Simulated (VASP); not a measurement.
# TeAs (I4/mmm) in VASP: further runs, part 2 of 2

VASP 6.6.1. Earlier steps stand in the parts before.

### 3 Single point, r2SCAN

Contents of POSCAR:

```
TeAs
1.0
    0.0000000000      2.6440238254      3.7386496892
    2.6440238254      0.0000000000      3.7386496892
    2.6440238254      2.6440238254      0.0000000000
Te As
1 1
Direct
    0.5000000000      0.5000000000      0.5000000000
    0.0000000000      0.0000000000      0.0000000000
```

Contents of INCAR.step1:

```
SYSTEM = TeAs
PREC = Accurate ; ENCUT = 520
ISMEAR = 0 ; SIGMA = 0.15
LREAL = .FALSE. ; LASPH = .TRUE.
NELM = 60 ; NBANDS = 12
GGA = PE ; ALGO = Normal
EDIFF = 1E-4 ; LWAVE = .TRUE.
LCHARG = .FALSE.
```

Contents of INCAR.step2:

```
SYSTEM = TeAs
PREC = Accurate ; ENCUT = 520
EDIFF = 1E-6 ; ISMEAR = 0
SIGMA = 0.15 ; LREAL = .FALSE.
LASPH = .TRUE. ; NELM = 60
ALGO = Normal ; ISIF = 2
LWAVE = .FALSE. ; LCHARG = .TRUE.
METAGGA = R2SCAN ; LMIXTAU = .TRUE.
LELF = .TRUE. ; LVHAR = .TRUE.
NBANDS = 12 ; ISTART = 1
```

Contents of KPOINTS:

```
regular mesh
0
G
  16 16 16
  0 0 0
```

Potentials or basis: VASP PAW PBE potentials, release 64 (Te, As).

Launch:

```console
> cat potpaw_PBE.64/Te/POTCAR potpaw_PBE.64/As/POTCAR > POTCAR
> cp INCAR.step1 INCAR
> mpirun -np 1 vasp_std > vasp.out
> cp INCAR.step2 INCAR
> mpirun -np 1 vasp_std > vasp.out
```

OUTCAR:

```text
SYSTEM = TeAs
   PREC = Accurate
   ENCUT = 520
   EDIFF = 1E-6
   ISMEAR = 0
   LREAL = .FALSE.
   LASPH = .TRUE.
   NELM = 60
   ISIF = 2
   METAGGA = R2SCAN
   ISTART = 1

 ion  position               nearest neighbor table
   1  0.500  0.500  0.500-   2 2.64   2 2.64   2 2.64   2 2.64
   2  0.000  0.000  0.000-   1 2.64   1 2.64   1 2.64   1 2.64

  LATTYP: Found a body centered tetragonal cell.
 ALAT       =     3.7392143531
 C/A-ratio  =     1.9996979772

  Lattice vectors:

 A1 = (  -2.6440238254,   0.0000000000,   3.7386496892)
 A2 = (   2.6440238254,   0.0000000000,   3.7386496892)
 A3 = (   0.0000000000,   2.6440238254,  -3.7386496892)

Analysis of symmetry for initial positions (statically):
=====================================================================
 Subroutine PRICEL returns:
 Original cell was already a primitive cell.

 Routine SETGRP: Setting up the symmetry group for a
 body centered tetragonal supercell.

 Subroutine GETGRP returns: Found 16 space group operations
 (whereof 16 operations were pure point group operations)
 out of a pool of 16 trial point group operations.

The static configuration has the point symmetry D_4h.

Analysis of symmetry for dynamics (positions and initial velocities):
=====================================================================
 Subroutine PRICEL returns:
 Original cell was already a primitive cell.

 Routine SETGRP: Setting up the symmetry group for a
 body centered tetragonal supercell.

 Subroutine GETGRP returns: Found 16 space group operations
 (whereof 16 operations were pure point group operations)
 out of a pool of 16 trial point group operations.

The dynamic configuration has the point symmetry D_4h.

 Subroutine INISYM returns: Found 16 space group operations
 (whereof 16 operations are pure point group operations),
 and found     1 'primitive' translations

----------------------------------------------------------------------------------------

                                     Primitive cell

  volume of cell :      52.2728

  direct lattice vectors                    reciprocal lattice vectors
     0.000000000  2.644023825  3.738649689    -0.189105709  0.189105709  0.133738125
     2.644023825  0.000000000  3.738649689     0.189105709 -0.189105709  0.133738125
     2.644023825  2.644023825  0.000000000     0.189105709  0.189105709 -0.133738125

  length of vectors
     4.579122567  4.579122567  3.739214353     0.299011412  0.299011412  0.299011412

  position of ions in fractional coordinates (direct lattice)
     0.500000000  0.500000000  0.500000000
     0.000000000  0.000000000  0.000000000

  ion indices of the primitive-cell ions
   primitive index   ion index
                 1           1
                 2           2

----------------------------------------------------------------------------------------

 KPOINTS: regular mesh

Automatic generation of k-mesh.
 Grid dimensions read from file:
 generate k-points for:   16   16   16

 Generating k-lattice:

  Cartesian coordinates                     Fractional coordinates (reciprocal lattice)
    -0.011819107  0.011819107  0.008358633     0.062500000 -0.000000000  0.000000000
     0.011819107 -0.011819107  0.008358633    -0.000000000  0.062500000  0.000000000
     0.011819107  0.011819107 -0.008358633     0.000000000  0.000000000  0.062500000

[... 40 lines left out ...]
   total plane-waves  NPLWV =  36288
   dimension x,y,z NGX =    36 NGY =   36 NGZ =   28
   dimension x,y,z NGXF=    72 NGYF=   72 NGZF=   56
   ions per type =               1   1
   NGX,Y,Z   is equivalent  to a cutoff of  13.07, 13.07, 12.45 a.u.
   NGXF,Y,Z  is equivalent  to a cutoff of  26.14, 26.14, 24.90 a.u.
 SYSTEM =  TeAs
   PREC   = accura    normal or accurate (medium, high low for compatibility)
   ISTART =      1    job   : 0-new  1-cont  2-samecut
   ICHARG =      0    charge: 1-file 2-atom 10-const
   ISPIN  =      1    spin polarized calculation?
   LNONCOLLINEAR =      F non collinear calculations
   LSORBIT =      F    spin-orbit coupling
   LASPH  =      T    aspherical Exc in radial PAW
   ENCUT  =  520.0 eV  38.22 Ry    6.18 a.u.   8.51  8.51  6.95*2*pi/ulx,y,z
   NELM   =     60;   NELMIN=  2; NELMDL=  0     # of ELM steps
   EDIFF  = 0.1E-05   stopping-criterion for ELM
   LREAL  =      F    real-space projection
   EDIFFG = 0.1E-04   stopping-criterion for IOM
   NSW    =      0    number of steps for IOM
   IBRION =     -1    ionic relax: 0-MD 1-quasi-New 2-CG
   NFREE  =      0    steps in history (QN), initial steepest desc. (CG)
   ISIF   =      2    stress and relaxation
   ISYM   =      2    0-nonsym 1-usesym 2-fastsym
   POTIM  = 0.5000    time-step for ionic-motion
   TEBEG  =    0.0;   TEEND  =   0.0 temperature during run
   PSTRESS=    0.0 pullay stress
   NELECT =      11.0000    total number of electrons
   NUPDOWN=      -1.0000    fix difference up-down
   EMIN   =  10.00;   EMAX   =-10.00  energy-range for DOS
   EFERMI =   0.00;   METHOD = LEGACY
   ISMEAR =     0;   SIGMA  =   0.15  broadening in eV -4-tet -1-fermi 0-gaus
   EFERMI_NEDOS =   21; number of points for ismear=-14 and -15
   IALGO  =     38    algorithm
   IMIX   =      4    mixing-type and parameters
     AMIX     =   0.40;   BMIX     =  1.00
     AMIX_MAG =   1.60;   BMIX_MAG =  1.00
  volume/ion in A,a.u.               =      26.14       176.38
  Fermi-wavevector in a.u.,A,eV,Ry     =   0.973749  1.840120 12.900881  0.948188
  Thomas-Fermi vector in A             =   2.104154
   LORBIT       =      0    0 simple, 1 ext, 2 COOP (PROOUT), +10 PAW based schemes
   METAGGA = R2SCAN    functional components
   LHFCALC =     F    Hartree Fock is set to
   AEXX    =    0.0000 exact exchange contribution
   IVDW    =     0    specifies the selected vdW correction
   LEPSILON=     F    determine dielectric tensor
   LRPA    =     F    only Hartree local field effects (RPA)
 non-spin polarized calculation
 Gauss-broadening in eV      SIGMA  =   0.15
  energy-cutoff  :      520.00
  volume of cell :       52.27
 maximum number of plane-waves:      1432
 NGX is ok and might be reduce to    36
   NGX = 17   NGY = 17   NGZ = 13

 number of electron      11.0000001 magnetization

 Free energy of the ion-electron system (eV)
  ---------------------------------------------------
  ext. energy  EPLUGINS =         0.00000000
  ---------------------------------------------------
  free energy    TOTEN  =       -39.07829563 eV

  energy without entropy =      -39.06788394  energy(sigma->0) =      -39.07308979

 E-fermi :   6.0119     XC(G=0): -10.0574

 val. band max:        5.9977071258   @ k =  -0.4375   0.1875   0.0625
 cond. band min:       6.0155119185   @ k =  -0.3750  -0.0000   0.2500
 fundamental gap:      0.0178047927
 Fermi energy:         6.0118700747

 k-point     1 :       0.0000    0.0000    0.0000
  band No.  band energies     occupation
      1      -9.6332      2.00000
      2       0.0453      2.00000
      3       1.8272      2.00000
      4       1.8272      2.00000
      5       3.3274      2.00000
      6       7.1550      0.00000
      7       9.5947      0.00000
      8       9.7918      0.00000
      9      11.8394      0.00000
     10      11.8394      0.00000
     11      13.2172      0.00000
     12      13.2172      0.00000
[... 331 lines left out ...]
 k-point    24 :      -0.0625    0.0625    0.0000
  band No.  band energies     occupation
      1      -9.4613      2.00000
      2      -1.2696      2.00000
      3       2.0338      2.00000
      4       2.9346      2.00000
      5       3.4899      2.00000
      6       6.6522      0.00000
      7       9.7313      0.00000
      8      10.4556      0.00000
      9      10.4846      0.00000
     10      11.1223      0.00000
     11      12.8939      0.00000
     12      13.3737      0.00000

 [... further k-points ...]

------------------------ aborting loop because EDIFF is reached ----------------------------------------

  FORCE on cell =-STRESS in cart. coord.  units (eV):
  Direction    XX          YY          ZZ          XY          YZ          ZX
  --------------------------------------------------------------------------------------
  -------------------------------------------------------------------------------------
  Total        5.5040886      5.5040886     -0.3980459      0.0000000      0.0000000     -0.0000000
  in kB      168.7021032    168.7021032    -12.2002372      0.0000000      0.0000000     -0.0000000
  external PRESSURE =     108.4013231 kB  Pullay stress =       0.0000000 kB

 VOLUME and BASIS-vectors are now :
 -----------------------------------------------------------------------------
  energy-cutoff  :      520.00
  volume of cell :       52.27
      direct lattice vectors                 reciprocal lattice vectors
     0.000000000  2.644023825  3.738649689    -0.189105709  0.189105709  0.133738125
     2.644023825  0.000000000  3.738649689     0.189105709 -0.189105709  0.133738125
     2.644023825  2.644023825  0.000000000     0.189105709  0.189105709 -0.133738125

 POSITION                                       TOTAL-FORCE (eV/Angst)
 -----------------------------------------------------------------------------------
      2.64402      2.64402      3.73865        -0.000000      0.000000     -0.000000
      0.00000      0.00000      0.00000         0.000000     -0.000000      0.000000
 -----------------------------------------------------------------------------------
    total drift:                                0.000000      0.000000      0.000000

  FREE ENERGIE OF THE ION-ELECTRON SYSTEM (eV)
  ---------------------------------------------------
  free  energy   TOTEN  =       -39.0782956310 eV

  energy  without entropy=      -39.0678839406  energy(sigma->0) =      -39.07308979
```

Wall time 9.5 min (1 thread of Intel Xeon Platinum 8259CL at 2.50GHz (Skylake/Cascade Lake), shared host); peak memory 0.38 GiB.

Results:

- Free energy: -39.0783 eV
- Pressure: 10.8 GPa
- Band gap on the k mesh: zero (an odd number of electrons rules out a gap without spin polarisation)

Stress tensor (GPa, compression positive):
```
16.87  0.00  0.00
 0.00 16.87  0.00
 0.00  0.00 -1.22
```

Caveat: the cell stands under pressure; the PAW data sets were made with another functional, which shifts forces and pressure a little; spin-orbit coupling is left out, which moves the levels of the heavy elements.

### 4 Single point, r2SCAN

Contents of POSCAR:

```
TeAs
1.0
    0.0000000000      3.1328686886      2.6629383853
    3.1328686886      0.0000000000      2.6629383853
    3.1328686886      3.1328686886      0.0000000000
Te As
1 1
Direct
    0.5000000000      0.5000000000      0.5000000000
    0.0000000000      0.0000000000      0.0000000000
```

Contents of INCAR.step1:

```
PREC = Accurate ; ENCUT = 520
ISMEAR = 0 ; SIGMA = 0.15
LREAL = F ; LASPH = T
NELM = 100 ; NBANDS = 12
GGA = PE ; ALGO = Normal
EDIFF = 1E-4 ; LWAVE = T
LCHARG = F
```

Contents of INCAR.step2:

```
PREC = Accurate ; ENCUT = 520
EDIFF = 1E-6 ; ISMEAR = 0
SIGMA = 0.15 ; LREAL = F
LASPH = T ; NELM = 100
ALGO = Normal ; ISIF = 2
LWAVE = F ; LCHARG = F
METAGGA = R2SCAN ; LMIXTAU = T
NBANDS = 12 ; ISTART = 1
```

Contents of KPOINTS:

```
regular mesh
0
Gamma
  16 16 16
```

Launch:

```console
> cat potpaw_PBE.64/Te/POTCAR potpaw_PBE.64/As/POTCAR > POTCAR
> cp INCAR.step1 INCAR
> mpirun -np 1 vasp_std > vasp.out
> cp INCAR.step2 INCAR
> mpirun -np 1 vasp_std > vasp.out
```

Run time: 7.7 min. Hardware: 1 thread of Intel Xeon Platinum 8259CL at 2.50GHz (Skylake/Cascade Lake), shared host; peak memory 0.38 GiB.

The run converged. Its results:

| Property | Result |
| --- | --- |
| Free energy | -39.4562 eV |
| Pressure | 2.3 GPa |
| Band gap on the k mesh | zero (an odd number of electrons rules out a gap without spin polarisation) |

Stress tensor (GPa, compression positive):
```
-5.59  0.00  0.00
 0.00 -5.59  0.00
 0.00  0.00 18.20
```

Levels at points of the mesh, in eV from the Fermi level:
```csv
k point,band 3,band 4,band 5,band 6,band 7,band 8
"(0.00, 0.00, 0.00)",-4.54,-1.70,-1.70,0.90,0.90,5.12
"(0.50, 0.00, 0.00)",-2.04,-1.98,-1.46,-1.44,-0.20,0.34
"(0.50, 0.50, 0.00)",-7.16,-4.92,-4.92,2.42,4.07,4.07
"(0.50, 0.00, 0.50)",-6.54,-5.79,-3.16,2.23,2.90,5.34
```

Caveat: the PAW data sets were made with another functional, which shifts forces and pressure a little; spin-orbit coupling is left out, which moves the levels of the heavy elements.

### 5 Single point, r2SCAN

Contents of POSCAR:

```
TeAs
1.0
    0.0000000000      3.0513069038      2.8072023515
    3.0513069038      0.0000000000      2.8072023515
    3.0513069038      3.0513069038      0.0000000000
Te As
1 1
Direct
    0.5000000000      0.5000000000      0.5000000000
    0.0000000000      0.0000000000      0.0000000000
```

Contents of INCAR.step1:

```
SYSTEM = TeAs
  PREC = Accurate
  ENCUT = 520
  ISMEAR = 0
  SIGMA = 0.15
  LREAL = .FALSE.
  LASPH = .TRUE.
  NELM = 80
  NBANDS = 12
  GGA = PE
  ALGO = Normal
  EDIFF = 1E-4
  LWAVE = .TRUE.
  LCHARG = .FALSE.
```

Contents of INCAR.step2:

```
SYSTEM = TeAs
  PREC = Accurate
  ENCUT = 520
  EDIFF = 1E-7
  ISMEAR = 0
  SIGMA = 0.15
  LREAL = .FALSE.
  LASPH = .TRUE.
  NELM = 80
  ALGO = Normal
  ISIF = 2
  LWAVE = .FALSE.
  LCHARG = .FALSE.
  METAGGA = R2SCAN
  LMIXTAU = .TRUE.
  NBANDS = 12
  ISTART = 1
```

Contents of KPOINTS:

```
Automatic mesh
0
G
  16 16 16
  0 0 0
```

Launch:

```console
> cat potpaw_PBE.64/Te/POTCAR potpaw_PBE.64/As/POTCAR > POTCAR
> cp INCAR.step1 INCAR
> mpirun -np 1 vasp_std > vasp.out
> cp INCAR.step2 INCAR
> mpirun -np 1 vasp_std > vasp.out
```

Run time: 9 min. Hardware: 1 thread of Intel Xeon 8259CL, shared host; peak memory 0.38 GiB.

Results (log left out):

* Free energy: -39.7430 eV
* Pressure: -0.4 GPa
* Band gap on the k mesh: zero (an odd number of electrons rules out a gap without spin polarisation)

Stress tensor (GPa, compression positive):
```
-3.78  0.00  0.00
 0.00 -3.78  0.00
 0.00  0.00  6.44
```

Levels at points of the mesh, in eV from the Fermi level:
| k point | band 1 | band 2 | band 3 | band 4 | band 5 | band 6 | band 7 | band 8 | band 9 | band 10 |
| --- | --- | --- | --- | --- | --- | --- | --- | --- | --- | --- |
| (0.00, 0.00, 0.00) | -14.88 | -7.04 | -3.71 | -2.28 | -2.28 | 1.64 | 1.64 | 4.20 | 5.18 | 5.18 |
| (0.50, 0.00, 0.00) | -12.35 | -11.86 | -1.91 | -1.87 | -1.39 | -1.34 | -0.89 | -0.19 | 8.90 | 9.37 |
| (0.50, 0.50, 0.00) | -11.71 | -10.62 | -6.94 | -4.80 | -4.80 | 2.46 | 4.10 | 4.10 | 7.18 | 9.69 |
| (0.50, 0.00, 0.50) | -12.84 | -9.40 | -6.62 | -5.26 | -3.94 | 2.66 | 3.21 | 5.59 | 5.74 | 9.14 |

Caveat: the PAW data sets were made with another functional, which shifts forces and pressure a little; spin-orbit coupling is left out, which moves the levels of the heavy elements.

### 6 Summary

```tsv
cell	gap on the mesh (eV)	pressure (GPa)
a = 4.080, b = 4.080, c = 4.711 Å, angles 54.7, 54.7, 70.5°, 2 atoms	none	16.7
a = 4.579, b = 4.579, c = 3.739 Å, angles 65.9, 65.9, 48.2°, 2 atoms	none	10.8
a = 4.112, b = 4.112, c = 4.431 Å, angles 57.4, 57.4, 65.2°, 2 atoms	none	2.3
a = 4.146, b = 4.146, c = 4.315 Å, angles 58.6, 58.6, 62.7°, 2 atoms	none	-0.4
```

Alike in all rows: task single point; level r2SCAN; potentials or basis VASP PAW PBE potentials, release 64 (Te, As); no spin polarisation; k mesh 16 × 16 × 16; cutoff (eV) 520; smearing gaussian 0.15 eV.

Caveats: the PAW data sets were made with another functional, which shifts forces and pressure a little; spin-orbit coupling is left out, which moves the levels of the heavy elements; the cell stands under pressure (at least some runs).

Total energies depend on the potentials used, so only differences within one code and one set of settings carry meaning.
